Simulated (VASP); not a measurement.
# Bi2Se3 (R-3m) in VASP: a series of runs

Bi2Se3 is run at these levels: PBE-based screened hybrid with 5 % exact exchange, PBE-based screened hybrid with 50 % exact exchange; tasks: single point.

Program: VASP 6.6.1. These are calculated values, not measurements. Logs are shortened: lines on timing, memory, paths and dates and some standing lists are left out, and cuts for length are marked.

### Step 1. The cell of the first run

Symmetry: R-3m, No. 166, trigonal system. Conventional cell: a = 4.191 Å, b = 4.191 Å, c = 29.929 Å, α = 90.00°, β = 90.00°, γ = 120.00°. Bi (site symmetry 3m) has 6 Se at 2.89 to 3.11 Å within 3.8 Å. Within 4.3 Å of Se (site symmetry -3m) lie 6 Bi at 3.11 Å and 12 Se at 4.19 to 4.27 Å. Within 3.9 Å of Se (site symmetry 3m) lie 3 Bi at 2.89 Å and 3 Se at 3.80 Å.

### Step 2. Single point, PBE-based screened hybrid with 5 % exact exchange

POSCAR

```
Bi2Se3
1.0
    2.0956832629      1.2099432960      9.9762290674
   -2.0956832629      1.2099432960      9.9762290674
    0.0000000000     -2.4198865920      9.9762290674
Bi Se
2 3
Direct
    0.3984350000      0.3984350000      0.3984350000
    0.6015650000      0.6015650000      0.6015650000
    0.0000000000      0.0000000000      0.0000000000
    0.2157150000      0.2157150000      0.2157150000
    0.7842850000      0.7842850000      0.7842850000
```

INCAR.step1

```
SYSTEM = Bi2Se3
PREC = Accurate
ENCUT = 520
EDIFF = 1E-5
ISMEAR = 0
SIGMA = 0.01
LREAL = .False.
LASPH = .True.
NELM = 60
ALGO = Normal
ISIF = 2
LWAVE = .True.
LCHARG = .False.
GGA = PE
NBANDS = 32
LUSENCCL = .False.
```

INCAR.step2

```
SYSTEM = Bi2Se3
PREC = Accurate
ENCUT = 520
EDIFF = 1E-6
ISMEAR = 0
SIGMA = 0.01
LREAL = .False.
LASPH = .True.
NELM = 60
ALGO = Normal
ISIF = 2
LWAVE = .False.
LCHARG = .False.
GGA = PE
LHFCALC = .True.
AEXX = 0.05
HFSCREEN = 0.2078
PRECFOCK = Fast
ISTART = 1
NBANDS = 32
LUSENCCL = .False.
```

KPOINTS

```
regular mesh
0
Gamma
  4 4 4
  0 0 0
```

Potentials or basis: VASP PAW PBE potentials, release 64 (Bi_d, Se).

Launch:

```console
> cat potpaw_PBE.64/Bi_d/POTCAR potpaw_PBE.64/Se/POTCAR > POTCAR
> cp INCAR.step1 INCAR
> mpirun -np 1 vasp_std > vasp.out
> cp INCAR.step2 INCAR
> mpirun -np 1 vasp_std > vasp.out
```

OUTCAR:

```text
SYSTEM = Bi2Se3
   PREC = Accurate
   ENCUT = 520
   EDIFF = 1E-6
   ISMEAR = 0
   LREAL = .False.
   LASPH = .True.
   NELM = 60
   ISIF = 2
   GGA = PE
   LHFCALC = .True.
   AEXX = 0.05
   HFSCREEN = 0.2078
   PRECFOCK = Fast
   ISTART = 1

 ion  position               nearest neighbor table
   1  0.398  0.398  0.398-   5 2.89   5 2.89   5 2.89   3 3.11   3 3.11   3 3.11
   2  0.602  0.602  0.602-   4 2.89   4 2.89   4 2.89   3 3.11   3 3.11   3 3.11
   3  0.000  0.000  0.000-   2 3.11   2 3.11   1 3.11   1 3.11   2 3.11   1 3.11
   4  0.216  0.216  0.216-   2 2.89   2 2.89   2 2.89
   5  0.784  0.784  0.784-   1 2.89   1 2.89   1 2.89

  LATTYP: Found a trigonal (rhomboedric) cell.
 ALAT       =    10.2655247076
 COS(alpha) =     0.9166474328

  Lattice vectors:

 A1 = (   2.0956832629,   1.2099432960,   9.9762290674)
 A2 = (  -2.0956832629,   1.2099432960,   9.9762290674)
 A3 = (   0.0000000000,  -2.4198865920,   9.9762290674)

Analysis of symmetry for initial positions (statically):
=====================================================================
 Subroutine PRICEL returns:
 Original cell was already a primitive cell.

 Routine SETGRP: Setting up the symmetry group for a
 trigonal (rhombohedral) supercell.

 Subroutine GETGRP returns: Found 12 space group operations
 (whereof 12 operations were pure point group operations)
 out of a pool of 12 trial point group operations.

The static configuration has the point symmetry D_3d.

Analysis of symmetry for dynamics (positions and initial velocities):
=====================================================================
 Subroutine PRICEL returns:
 Original cell was already a primitive cell.

 Routine SETGRP: Setting up the symmetry group for a
 trigonal (rhombohedral) supercell.

 Subroutine GETGRP returns: Found 12 space group operations
 (whereof 12 operations were pure point group operations)
 out of a pool of 12 trial point group operations.

The dynamic configuration has the point symmetry D_3d.

 Subroutine INISYM returns: Found 12 space group operations
 (whereof 12 operations are pure point group operations),
 and found     1 'primitive' translations

----------------------------------------------------------------------------------------

                                     Primitive cell

[... 92 lines left out ...]
   POTIM  = 0.5000    time-step for ionic-motion
   TEBEG  =    0.0;   TEEND  =   0.0 temperature during run
   PSTRESS=    0.0 pullay stress
   NELECT =      48.0000    total number of electrons
   NUPDOWN=      -1.0000    fix difference up-down
   EMIN   =  10.00;   EMAX   =-10.00  energy-range for DOS
   EFERMI =   0.00;   METHOD = LEGACY
   ISMEAR =     0;   SIGMA  =   0.01  broadening in eV -4-tet -1-fermi 0-gaus
   EFERMI_NEDOS =   21; number of points for ismear=-14 and -15
   IALGO  =     38    algorithm
   IMIX   =      1    mixing-type and parameters
     AMIX     =   0.40;   BMIX     =  1.00
     AMIX_MAG =   1.60;   BMIX_MAG =  1.00
  volume/ion in A,a.u.               =      30.36       204.85
  Fermi-wavevector in a.u.,A,eV,Ry     =   1.115370  2.107745 16.926345  1.244051
  Thomas-Fermi vector in A             =   2.251974
   LORBIT       =      0    0 simple, 1 ext, 2 COOP (PROOUT), +10 PAW based schemes
   GGA     = PE    functional components
   LHFCALC =     T    Hartree Fock is set to
   PRECFOCK=fast      Normal, Fast or Accurate (Low or Medium for compatibility)
   ENCUT4O =  -1.0   cutoff for four orbital integrals eV
   NKREDX  =     1    reduce k-point grid by
   NKREDY  =     1    reduce k-point grid by
   NKREDZ  =     1    reduce k-point grid by
   AEXX    =    0.0500 exact exchange contribution
   HFSCREEN=    0.2078 screening length (either q_TF or 0.3 A-1)
   HFSCREENC=   0.2078 screening length for correlation (either q_TF or 0.3 A-1)
   ENCUTFOCK=  -1.0 apply spherical cutoff to Coloumb kernel
   IVDW    =     0    specifies the selected vdW correction
   LEPSILON=     F    determine dielectric tensor
   LRPA    =     F    only Hartree local field effects (RPA)
 non-spin polarized calculation
 Gauss-broadening in eV      SIGMA  =   0.01
  energy-cutoff  :      520.00
  volume of cell :      151.78
 maximum number of plane-waves:      4112
 NGX is ok and might be reduce to    80
  NGX = 40; NGY = 40; NGZ = 40

 number of electron      48.0000001 magnetization

 Free energy of the ion-electron system (eV)
  ---------------------------------------------------
  ext. energy  EPLUGINS =         0.00000000
  ---------------------------------------------------
  free energy    TOTEN  =       -21.04606842 eV

  energy without entropy =      -21.04606842  energy(sigma->0) =      -21.04606842

 E-fermi :   4.0580     XC(G=0):  -8.8457

 val. band max:        3.9600675936   @ k =   0.0000   0.0000   0.0000
 cond. band min:       4.4855633110   @ k =   0.0000   0.0000   0.0000
 fundamental gap:      0.5254957173
 Fermi energy:         4.0580057819

 k-point     1 :       0.0000    0.0000    0.0000
  band No.  band energies     occupation
      1     -19.3539      2.00000
      2     -19.3539      2.00000
      3     -19.3523      2.00000
      4     -19.3523      2.00000
      5     -19.3484      2.00000
      6     -19.3463      2.00000
[... 444 lines left out ...]
     31      10.2167      0.00000
     32      11.1122      0.00000

------------------------ aborting loop because EDIFF is reached ----------------------------------------

  FORCE on cell =-STRESS in cart. coord.  units (eV):
  Direction    XX          YY          ZZ          XY          YZ          ZX
  --------------------------------------------------------------------------------------
  -------------------------------------------------------------------------------------
  Total       -0.4884515     -0.4884515     -0.5689965      0.0000000     -0.0000000     -0.0000000
  in kB       -5.1561287     -5.1561287     -6.0063668      0.0000000     -0.0000000     -0.0000000
  external PRESSURE =      -5.4395414 kB  Pullay stress =       0.0000000 kB

 VOLUME and BASIS-vectors are now :
 -----------------------------------------------------------------------------
  energy-cutoff  :      520.00
  volume of cell :      151.78
      direct lattice vectors                 reciprocal lattice vectors
     2.095683263  1.209943296  9.976229067     0.238585672  0.137747502  0.033412759
    -2.095683263  1.209943296  9.976229067    -0.238585672  0.137747502  0.033412759
     0.000000000 -2.419886592  9.976229067     0.000000000 -0.275495004  0.033412759

 POSITION                                       TOTAL-FORCE (eV/Angst)
 -----------------------------------------------------------------------------------
      0.00000      0.00000     11.92464         0.000000      0.000000      0.043857
      0.00000      0.00000     18.00405         0.000000      0.000000     -0.043857
      0.00000      0.00000      0.00000         0.000000     -0.000000      0.000000
      0.00000      0.00000      6.45607         0.000000      0.000000      0.153348
      0.00000      0.00000     23.47262         0.000000      0.000000     -0.153348
 -----------------------------------------------------------------------------------
    total drift:                               -0.000000     -0.000000     -0.000000

  FREE ENERGIE OF THE ION-ELECTRON SYSTEM (eV)
  ---------------------------------------------------
  free  energy   TOTEN  =       -21.0460684191 eV

  energy  without entropy=      -21.0460684191  energy(sigma->0) =      -21.04606842
```

It took 20 min on 1 × NVIDIA H100 80GB with 1 thread of AMD EPYC 7R13 (Zen 3), shared host; peak memory 1.7 GiB.

Results:

| Property | Result |
| --- | --- |
| Free energy | -21.0461 eV |
| Pressure | -0.5 GPa |
| Largest force | 0.153 eV/Å |
| Band gap on the k mesh | 0.53 eV |

Forces on the atoms (eV/Å):
```
Bi   0.000  0.000  0.044
Bi   0.000  0.000 -0.044
Se   0.000  0.000  0.000
Se   0.000  0.000  0.153
Se   0.000  0.000 -0.153
```

Caveat: the k points lie up to 0.44 Å⁻¹ apart; the PAW data sets were made with another functional, which shifts forces and pressure a little; spin-orbit coupling is left out, which moves the levels of the heavy elements. A k mesh can miss the band edges.

### Step 3. Single point, PBE-based screened hybrid with 50 % exact exchange

POSCAR is that of step 2.

Edit INCAR.step1 of step 2 so:

```diff
@@ -8,3 +8,3 @@
 LASPH = .True.
-NELM = 60
+NELM = 80
 ALGO = Normal
@@ -12,3 +12,2 @@
 LWAVE = .True.
-LCHARG = .False.
 GGA = PE
```

INCAR.step2

```
SYSTEM = Bi2Se3
PREC = Accurate
ENCUT = 520
EDIFF = 1E-6
ISMEAR = 0
SIGMA = 0.01
LREAL = .False.
LASPH = .True.
NELM = 80
ALGO = Normal
ISIF = 2
LWAVE = .False.
LCHARG = .True.
GGA = PE
LHFCALC = .True.
AEXX = 0.5
HFSCREEN = 0.2078
PRECFOCK = Fast
LELF = .True.
LVHAR = .True.
ISTART = 1
NBANDS = 32
LUSENCCL = .False.
```

KPOINTS is that of step 2.

Potentials or basis: VASP PAW PBE potentials, release 64 (Bi_d, Se).

Launch:

```console
> cat potpaw_PBE.64/Bi_d/POTCAR potpaw_PBE.64/Se/POTCAR > POTCAR
> cp INCAR.step1 INCAR
> mpirun -np 1 vasp_std > vasp.out
> cp INCAR.step2 INCAR
> mpirun -np 1 vasp_std > vasp.out
```

Run time: 34 min. Hardware: 1 × NVIDIA H100 80GB with 1 thread of AMD EPYC 7R13 (Zen 3), shared host; peak memory 1.7 GiB.

Results (log left out):

| Item | Value |
| --- | --- |
| Free energy | -28.8766 eV |
| Pressure | -3.8 GPa |
| Largest force | 0.794 eV/Å |
| Band gap on the k mesh | 1.48 eV |

Forces in eV/Å, atoms in the order of the input:
```
Bi   0.000  0.000  0.383
Bi   0.000  0.000 -0.383
Se   0.000  0.000  0.000
Se   0.000  0.000  0.794
Se   0.000  0.000 -0.794
```

Stress tensor (GPa, compression positive):
```
-3.84  0.00  0.00
 0.00 -3.84  0.00
 0.00  0.00 -3.60
```

Levels at points of the mesh, in eV from the valence-band top:
```tsv
k point	band 21	band 22	band 23	band 24	band 25	band 26	band 27	band 28
(0.00, 0.00, 0.00)	-1.91	-1.37	-1.37	0.00	1.48	2.71	2.71	3.47
(0.50, 0.00, 0.00)	-3.01	-2.09	-1.44	-0.64	2.17	3.36	4.35	4.48
(0.50, 0.50, 0.00)	-2.05	-1.81	-1.70	-1.10	2.58	3.32	3.82	4.44
(0.50, 0.50, 0.50)	-1.48	-1.48	-1.22	-0.40	1.71	2.90	2.90	3.36
```

Caveat: the k points lie up to 0.44 Å⁻¹ apart; the PAW data sets were made with another functional, which shifts forces and pressure a little; spin-orbit coupling is left out, which moves the levels of the heavy elements.
